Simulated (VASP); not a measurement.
# LiRu: structure and properties in VASP

What structure does LiRu take at this level, and what are its properties? The steps: full relaxation (revPBE), second relaxation, density, ELF and potential (revPBE), band structure (revPBE), total and projected DOS (revPBE), independent-particle dielectric function (revPBE) and core levels (revPBE). The cell is invented: it takes the structure of COD entry 1539571, LiPd (space group 221 there), with some of its atoms replaced by other elements, volume scaled by an estimate. It may not be a known or stable phase. Left out of this account: 1 further run (elastic: elastic constants of a metal on too coarse a mesh).

Program: VASP 6.6.1. Level of theory: revPBE; plane waves and PAW (Ru_pv, Li_sv); invented cell. Results are calculated unless marked as measured.

### 1. Starting point

Before any relaxation, the start is as follows. It takes space group Pm-3m (No. 221, cubic). The conventional cell has a = 2.938 Å, b = 2.938 Å, c = 2.938 Å, α = 90.00°, β = 90.00°, γ = 90.00°. Nearest to Ru lie 8 Li at 2.54 Å. Nearest to Li lie 8 Ru at 2.54 Å. It derives from LiPd. it takes the structure of COD entry 1539571, LiPd (space group 221 there), with some of its atoms replaced by other elements, volume scaled by an estimate. Farther neighbours are not listed.

Structure file:

```cif
data_structure
_symmetry_space_group_name_H-M 'Pm-3m'
_symmetry_Int_Tables_number 221
_cell_length_a 2.9377
_cell_length_b 2.9377
_cell_length_c 2.9377
_cell_angle_alpha 90.000
_cell_angle_beta 90.000
_cell_angle_gamma 90.000
_cell_volume 25.35
loop_
_atom_site_label
_atom_site_type_symbol
_atom_site_symmetry_multiplicity
_atom_site_Wyckoff_symbol
_atom_site_fract_x
_atom_site_fract_y
_atom_site_fract_z
_atom_site_occupancy
Ru1 Ru 1 b 0.50000 0.50000 0.50000 1
Li1 Li 1 a 0.00000 0.00000 0.00000 1
```

### 2. Full relaxation (revPBE)

Properties are meant for the cell that this level of theory prefers, so cell and atoms are relaxed first (ISIF = 3) until forces and stress are small; EDIFFG sets the threshold. revPBE by itself binds more weakly than PBE and expands cells; dispersion terms fitted to it are the larger for that.

Contents of INCAR:

```
SYSTEM = LiRu
PREC = Accurate
ENCUT = 650
EDIFF = 1E-06
NELM = 100
ISMEAR = 0
SIGMA = 0.05
LREAL = .FALSE.
ALGO = Normal
GGA = RE
NBANDS = 14
LORBIT = 11
LWAVE = .FALSE.
LCHARG = .FALSE.
IBRION = 2
NSW = 60
ISIF = 3
EDIFFG = -0.01
```

Contents of POSCAR:

```
LiRu
1.0
    2.9376750000      0.0000000000      0.0000000000
    0.0000000000      2.9376750000      0.0000000000
    0.0000000000      0.0000000000      2.9376750000
Ru Li
1 1
Direct
    0.5000000000      0.5000000000      0.5000000000
    0.0000000000      0.0000000000      0.0000000000
```

Contents of KPOINTS:

```
Automatic mesh
0
Gamma
8 8 8
0 0 0
```

PAW data sets: Ru_pv and Li_sv (PBE family, release 64).

The run is started by

```
$ mpirun -np 1 vasp_std
```

Output:

```text
[banner, memory and clock lines left out]
running    1 mpi-ranks, on    1 nodes
 distrk:  each k-point on    1 cores,    1 groups
 distr:  one band on    1 cores,    1 groups

 POSCAR found type information on POSCAR RuLi
 POSCAR found :  2 types and       2 ions
|                                                                             |
|               ----> ADVICE to this user running VASP <----                  |
|                                                                             |
|     You enforced a specific xc type in the INCAR file but a different       |
|     [... a line on the potential file left out ...]
|     I HOPE YOU KNOW WHAT YOU ARE DOING!                                     |
|                                                                             |

 LDA part: xc-table for (Slater+PW92), standard interpolation
 POSCAR, INCAR and KPOINTS ok, starting setup
 FFT: planning ... GRIDC
 FFT: planning ... GRID_SOFT
 FFT: planning ... GRID
 WAVECAR not read
 entering main loop
       N       E                     dE             d eps       ncg     rms          rms(c)
DAV:   1     0.142332724714E+03    0.14233E+03   -0.10489E+04   980   0.147E+03
DAV:   2    -0.725931618257E+01   -0.14959E+03   -0.14412E+03  1076   0.361E+02
DAV:   3    -0.101281194939E+02   -0.28688E+01   -0.28327E+01  1344   0.507E+01
DAV:   4    -0.101849299990E+02   -0.56811E-01   -0.56797E-01  1242   0.639E+00
DAV:   5    -0.101860138937E+02   -0.10839E-02   -0.10834E-02  1352   0.781E-01    0.799E+00
DAV:   6    -0.938907827768E+01    0.79694E+00   -0.31942E+00  1112   0.191E+01    0.179E+00
DAV:   7    -0.934665336140E+01    0.42425E-01   -0.23628E-01  1108   0.503E+00    0.629E-01
DAV:   8    -0.934642318469E+01    0.23018E-03   -0.54813E-03  1302   0.701E-01    0.256E-01
DAV:   9    -0.934689798297E+01   -0.47480E-03   -0.12921E-03  1264   0.370E-01    0.384E-02
DAV:  10    -0.934690337618E+01   -0.53932E-05   -0.64300E-05  1290   0.740E-02    0.107E-02
DAV:  11    -0.934690183229E+01    0.15439E-05   -0.89582E-06  1208   0.318E-02    0.167E-03
DAV:  12    -0.934690198033E+01   -0.14805E-06   -0.23040E-07   928   0.522E-03
   1 F= -.93469020E+01 E0= -.93461283E+01  d E =-.934690E+01
 curvature:   0.00 expect dE= 0.000E+00 dE for cont linesearch  0.000E+00
 trial: gam= 0.00000 g(F)=  0.000E+00 g(S)=  0.118E-01 ort = 0.000E+00 (trialstep = 0.100E+01)
 search vector abs. value=  0.118E-01
 bond charge predicted
       N       E                     dE             d eps       ncg     rms          rms(c)
DAV:   1    -0.967283414838E+01   -0.32593E+00   -0.40810E+00  1004   0.244E+01    0.430E+00
DAV:   2    -0.936618104056E+01    0.30665E+00   -0.12730E+00   980   0.123E+01    0.136E+00
DAV:   3    -0.935107424292E+01    0.15107E-01   -0.49053E-02  1100   0.257E+00    0.521E-01
DAV:   4    -0.935177974896E+01   -0.70551E-03   -0.62540E-03  1170   0.603E-01    0.636E-02
DAV:   5    -0.935186492826E+01   -0.85179E-04   -0.55296E-04  1154   0.233E-01    0.402E-02
DAV:   6    -0.935188895910E+01   -0.24031E-04   -0.42749E-05  1346   0.634E-02    0.119E-02
DAV:   7    -0.935188902756E+01   -0.68454E-07   -0.20909E-06  1224   0.133E-02
   2 F= -.93518890E+01 E0= -.93511534E+01  d E =-.498705E-02
 trial-energy change:   -0.004987  1 .order   -0.004757   -0.011793    0.002280
 step:   0.8505(harm=  0.8380)  dis= 0.00000  next Energy=    -9.352059 (dE=-0.516E-02)
 bond charge predicted
       N       E                     dE             d eps       ncg     rms          rms(c)
DAV:   1    -0.935917814105E+01   -0.72892E-02   -0.92624E-02   992   0.371E+00    0.611E-01
DAV:   2    -0.935239736080E+01    0.67808E-02   -0.30876E-02   980   0.187E+00    0.185E-01
DAV:   3    -0.935204556793E+01    0.35179E-03   -0.10579E-03  1082   0.363E-01    0.681E-02
DAV:   4    -0.935205416723E+01   -0.85993E-05   -0.16751E-04  1224   0.961E-02    0.108E-02
DAV:   5    -0.935205491497E+01   -0.74774E-06   -0.13521E-05  1100   0.437E-02    0.618E-03
DAV:   6    -0.935205612302E+01   -0.12080E-05   -0.63092E-07   834   0.101E-02    0.183E-03
DAV:   7    -0.935205593932E+01    0.18370E-06   -0.25668E-07   520   0.468E-03
   3 F= -.93520559E+01 E0= -.93513160E+01  d E =-.515396E-02
 curvature:  -0.42 expect dE=-0.954E-11 dE for cont linesearch -0.954E-11
 trial: gam= 0.00000 g(F)=  0.311E-65 g(S)=  0.229E-10 ort =-0.520E-06 (trialstep = 0.970E+00)
 search vector abs. value=  0.123E-09
 reached required accuracy - stopping structural energy minimisation
```

Run time: 16 s. Hardware: 1 MPI rank of AMD EPYC 9R14 (Zen 4), shared host; peak memory 0.12 GiB.

The logs omit lines about the potential files and the build; timing stands in the text.

Parts of OUTCAR (step 2):

```text
ion  position               nearest neighbor table
   1  0.500  0.500  0.500-   2 2.54   2 2.54   2 2.54   2 2.54   2 2.54   2 2.54   2 2.54   2 2.54

  LATTYP: Found a simple cubic cell.
 ALAT       =     2.9376750000

 Subroutine GETGRP returns: Found 48 space group operations
 (whereof 48 operations were pure point group operations)

The static configuration has the point symmetry O_h .

 Found     35 irreducible k-points:

   k-points           NKPTS =     35   k-points in BZ     NKDIM =     35   number of bands    NBANDS=     14

   dimension x,y,z NGX =    24 NGY =   24 NGZ =   24
   dimension x,y,z NGXF=    48 NGYF=   48 NGZF=   48

   ENCUT  =  650.0 eV  47.77 Ry    6.91 a.u.   6.11  6.11  6.11*2*pi/ulx,y,z

   NELECT =      17.0000    total number of electrons

 k-points in reciprocal lattice and weights: Automatic mesh
   0.00000000  0.00000000  0.00000000       0.002
   0.12500000  0.00000000  0.00000000       0.012
   0.25000000  0.00000000  0.00000000       0.012
   0.37500000  0.00000000  0.00000000       0.012
   0.50000000  0.00000000  0.00000000       0.006
   0.12500000  0.12500000  0.00000000       0.023
   0.25000000  0.12500000  0.00000000       0.047
   0.37500000  0.12500000  0.00000000       0.047
   0.50000000  0.12500000  0.00000000       0.023
[...]
0.50000000  0.50000000  0.37500000       0.012
   0.50000000  0.50000000  0.50000000       0.002

 average (electrostatic) potential at core
       1 -71.6573       2 -56.1789

 E-fermi :   7.4154

 k-point     1 :       0.0000    0.0000    0.0000
  band No.  band energies     occupation
    ...
      3     -34.4388      2.00000
      4     -34.4388      2.00000
      5       2.0023      2.00000
      6       4.3193      2.00000
      7       4.3193      2.00000
      8       8.1134      0.00000
      9       8.1134      0.00000
     10       8.1134      0.00000
     11      16.7058      0.00000
     12      16.7058      0.00000
    ...

 k-point     2 :       0.1250    0.0000    0.0000
  band No.  band energies     occupation
    ...
      3     -34.4356      2.00000
      4     -34.4356      2.00000
      5       2.2493      2.00000
      6       4.3901      2.00000
      7       4.5312      2.00000
      8       7.8246      0.00000
      9       7.8246      0.00000
     10       8.1355      0.00000
     11      15.6872      0.00000
     12      17.2894      0.00000
    ...

 k-point     3 :       0.2500    0.0000    0.0000
  band No.  band energies     occupation
    ...
      5       2.7648      2.00000
      6       4.5676      2.00000
      7       5.2818      2.00000
      8       7.2197      2.00000
      9       7.2197      2.00000
     10       8.1894      0.00000
     11      13.7417      0.00000
     12      18.7878      0.00000
     13      18.7878      0.00000
     14      19.3799      0.00000

  Total        0.0000178      0.0000178      0.0000178     -0.0000000     -0.0000000     -0.0000000
  in kB        0.0011525      0.0011525      0.0011525     -0.0000000     -0.0000000     -0.0000000
  external PRESSURE =       0.0011525 kB  Pullay stress =       0.0000000 kB

  energy-cutoff  :      650.00
  volume of cell :       24.73
      direct lattice vectors                 reciprocal lattice vectors
     2.913345717 -0.000000000  0.000000000     0.343247969  0.000000000  0.000000000
    -0.000000000  2.913345717  0.000000000     0.000000000  0.343247969  0.000000000
    -0.000000000 -0.000000000  2.913345717    -0.000000000 -0.000000000  0.343247969

 POSITION                                       TOTAL-FORCE (eV/Angst)
 -----------------------------------------------------------------------------------
      1.45667      1.45667      1.45667         0.000000     -0.000000      0.000000
      0.00000      0.00000      0.00000        -0.000000      0.000000      0.000000
 -----------------------------------------------------------------------------------
    total drift:                                0.000000     -0.000000     -0.000000

  FREE ENERGIE OF THE ION-ELECTRON SYSTEM (eV)
  ---------------------------------------------------
  free  energy   TOTEN  =        -9.3520559393 eV

  energy  without entropy=       -9.3505760538  energy(sigma->0) =       -9.35131600

 reached required accuracy - stopping structural energy minimisation

 total charge
# of ion       s       p       d       tot
------------------------------------------
    1        0.361   6.129   6.034  12.525
    2        2.062   0.112   0.000   2.173
--------------------------------------------------
tot          2.423   6.241   6.034  14.698

[... 3 further parts left out ...]
```

This run has no spin polarisation. Its electron count is odd, so without a moment it is a metal by construction. The k-mesh is coarse for a metal. The PAW data sets were made with PBE, which is usual practice but a small mismatch for other functionals. The run keeps the 48 symmetry operations of its start, so it cannot find a distortion of lower symmetry.

The steps of the relaxation:

| step | energy less that of the first step (eV) | largest force (eV/Å) | pressure (GPa) | volume (Å³) |
| --- | --- | --- | --- | --- |
| 1 | 0.0000 | 0.0000 | -2.55 | 25.35 |
| 2 | -0.0050 | 0.0000 | 0.51 | 24.62 |
| 3 | -0.0052 | 0.0000 | 0.00 | 24.73 |

| conventional cell, symmetrised | before | after | change |
| --- | --- | --- | --- |
| a (Å) | 2.938 | 2.913 | -0.8 % |
| b (Å) | 2.938 | 2.913 | -0.8 % |
| c (Å) | 2.938 | 2.913 | -0.8 % |
| volume (Å³/atom) | 12.68 | 12.36 | -2.5 % |

Final coordinates:

```
Ru Li
1.0
     2.91335    0.00000    0.00000
     0.00000    2.91335    0.00000
     0.00000    0.00000    2.91335
Ru Li
1 1
Direct
  0.50000 0.50000 0.50000
  0.00000 0.00000 0.00000
```

This step gave:

```
electrons                       : 17
bands                           : 14
irreducible k-points            : 35
symmetry operations             : 48
free energy (TOTEN)             : -9.352 eV
energy at zero smearing         : -9.351 eV
Fermi energy                    : 7.415 eV
pressure                        : 1.15e-4 GPa
metallic                        : yes
SCF cycles over all ionic steps : 26
```

It ends with forces that vanish by symmetry and a pressure of 0.00 GPa.

### 3. Second relaxation

The basis stayed that of the start cell while the cell moved. A rerun from the cell reached resets it; the error of the finite cutoff stays.

INCAR is that of step 2.

Contents of POSCAR:

```
LiRu
1.0
    2.9133457172      0.0000000000      0.0000000000
    0.0000000000      2.9133457172      0.0000000000
    0.0000000000      0.0000000000      2.9133457172
Ru Li
1 1
Direct
    0.5000000000      0.5000000000      0.5000000000
    0.0000000000      0.0000000000      0.0000000000
```

KPOINTS is that of step 2.

The run is started by

```
$ mpirun -np 1 vasp_std
```

Output:

```text
[banner, memory and clock lines left out]
running    1 mpi-ranks, on    1 nodes
 distrk:  each k-point on    1 cores,    1 groups
 distr:  one band on    1 cores,    1 groups

 POSCAR found type information on POSCAR RuLi
 POSCAR found :  2 types and       2 ions
 [... a notice as in an earlier step ...]

 LDA part: xc-table for (Slater+PW92), standard interpolation
 POSCAR, INCAR and KPOINTS ok, starting setup
 FFT: planning ... GRIDC
 FFT: planning ... GRID_SOFT
 FFT: planning ... GRID
 WAVECAR not read
 entering main loop
       N       E                     dE             d eps       ncg     rms          rms(c)
DAV:   1     0.142068777463E+03    0.14207E+03   -0.10449E+04   980   0.145E+03
DAV:   2    -0.715534766426E+01   -0.14922E+03   -0.14309E+03  1046   0.368E+02
DAV:   3    -0.101041952125E+02   -0.29488E+01   -0.29051E+01  1370   0.514E+01
DAV:   4    -0.101860891822E+02   -0.81894E-01   -0.81866E-01  1162   0.729E+00
DAV:   5    -0.101882532528E+02   -0.21641E-02   -0.21630E-02  1412   0.100E+00    0.826E+00
DAV:   6    -0.938750253502E+01    0.80075E+00   -0.31354E+00  1100   0.190E+01    0.167E+00
DAV:   7    -0.935006264178E+01    0.37440E-01   -0.18220E-01  1132   0.480E+00    0.638E-01
DAV:   8    -0.935025985406E+01   -0.19721E-03   -0.83613E-03  1236   0.753E-01    0.239E-01
DAV:   9    -0.935078579247E+01   -0.52594E-03   -0.12998E-03  1292   0.359E-01    0.426E-02
DAV:  10    -0.935079741055E+01   -0.11618E-04   -0.83550E-05  1274   0.852E-02    0.146E-02
DAV:  11    -0.935079430292E+01    0.31076E-05   -0.12588E-05  1230   0.380E-02    0.206E-03
DAV:  12    -0.935079461322E+01   -0.31030E-06   -0.83611E-07   912   0.912E-03
   1 F= -.93507946E+01 E0= -.93500542E+01  d E =-.935079E+01
 curvature:   0.00 expect dE= 0.000E+00 dE for cont linesearch  0.000E+00
 trial: gam= 0.00000 g(F)=  0.000E+00 g(S)=  0.600E-05 ort = 0.000E+00 (trialstep = 0.100E+01)
 search vector abs. value=  0.600E-05
 reached required accuracy - stopping structural energy minimisation
```

Run time: 8.2 s. Hardware: 1 MPI rank; peak memory 0.12 GiB.

From OUTCAR (step 3):

```text
  LATTYP: Found a simple cubic cell.
 ALAT       =     2.9133457172

The static configuration has the point symmetry O_h .

 Found     35 irreducible k-points:

   ENCUT  =  650.0 eV  47.77 Ry    6.91 a.u.   6.06  6.06  6.06*2*pi/ulx,y,z

   NELECT =      17.0000    total number of electrons

 E-fermi :   7.4154

 k-point     1 :       0.0000    0.0000    0.0000
  band No.  band energies     occupation
    ...
      3     -34.4391      2.00000
      4     -34.4391      2.00000
      5       2.0031      2.00000
      6       4.3192      2.00000
      7       4.3192      2.00000
      8       8.1132      0.00000
      9       8.1132      0.00000
     10       8.1132      0.00000
     11      16.7059      0.00000
     12      16.7059      0.00000
    ...

 k-point     2 :       0.1250    0.0000    0.0000
  band No.  band energies     occupation
    ...
      3     -34.4358      2.00000
      4     -34.4358      2.00000
      5       2.2503      2.00000
      6       4.3899      2.00000
      7       4.5311      2.00000
      8       7.8244      0.00000
      9       7.8244      0.00000
     10       8.1353      0.00000
     11      15.6874      0.00000
     12      17.2895      0.00000
    ...

  Total        0.0091031      0.0091031      0.0091031      0.0000000      0.0000000      0.0000000
  in kB        0.5898240      0.5898240      0.5898240      0.0000000      0.0000000      0.0000000
  external PRESSURE =       0.5898240 kB  Pullay stress =       0.0000000 kB

  energy-cutoff  :      650.00
  volume of cell :       24.73
      direct lattice vectors                 reciprocal lattice vectors
     2.913345717  0.000000000  0.000000000     0.343247969  0.000000000  0.000000000
     0.000000000  2.913345717  0.000000000     0.000000000  0.343247969  0.000000000
     0.000000000  0.000000000  2.913345717     0.000000000  0.000000000  0.343247969

 POSITION                                       TOTAL-FORCE (eV/Angst)
 -----------------------------------------------------------------------------------
      1.45667      1.45667      1.45667         0.000000      0.000000      0.000000
      0.00000      0.00000      0.00000         0.000000      0.000000      0.000000
 -----------------------------------------------------------------------------------
    total drift:                                0.000000     -0.000000     -0.000000

  FREE ENERGIE OF THE ION-ELECTRON SYSTEM (eV)
  ---------------------------------------------------
  free  energy   TOTEN  =        -9.3507946132 eV

  energy  without entropy=       -9.3493138838  energy(sigma->0) =       -9.35005425

 total charge
# of ion       s       p       d       tot
------------------------------------------
    1        0.361   6.129   6.035  12.525
    2        2.062   0.112   0.000   2.173
--------------------------------------------------
tot          2.423   6.241   6.035  14.698

[... 5 parts as in an earlier step ...]

[... 6 further parts left out ...]
```

CONTCAR:

```
LiRu
   1.00000000000000
     2.9133457171999999    0.0000000000000000    0.0000000000000000
     0.0000000000000000    2.9133457171999999    0.0000000000000000
     0.0000000000000000    0.0000000000000000    2.9133457171999999
  Ru              Li
     1     1
Direct
     0.5000000000000000    0.5000000000000000    0.5000000000000000
     0.0000000000000000    0.0000000000000000    0.0000000000000000
```

Little changed from the start: no atom moved by 0.005 Å and no cell edge by 0.1 %.

This step gave:

```
free energy (TOTEN)             : -9.351 eV
energy at zero smearing         : -9.350 eV
pressure                        : 0.05898 GPa
SCF cycles over all ionic steps : 12
```

It ends with forces that vanish by symmetry and a pressure of 0.06 GPa. The volume moved by under 0.01 %: the run met its threshold at the first step.

(Part 1 of 3 ends here.)

[Lines on the potential files, build, host, timing and source positions are cut from VASP's logs without a mark.]

[Logs are printed without paths, hosts, clocks, repeated set-up lines and the standing remarks that a program may print on its own settings, such as how far it seeks lower states.]

[Hosts, paths, dates, database ids (printed as entryN), source tags and the programs' standing remarks are cut or masked in the printed files.]

[A measured line is paired with the nearest computed mode of its activity, which favours agreement.]

[In band tables of VASP the shares of atoms and orbitals are scaled to a sum of 1 inside the atoms' spheres.]
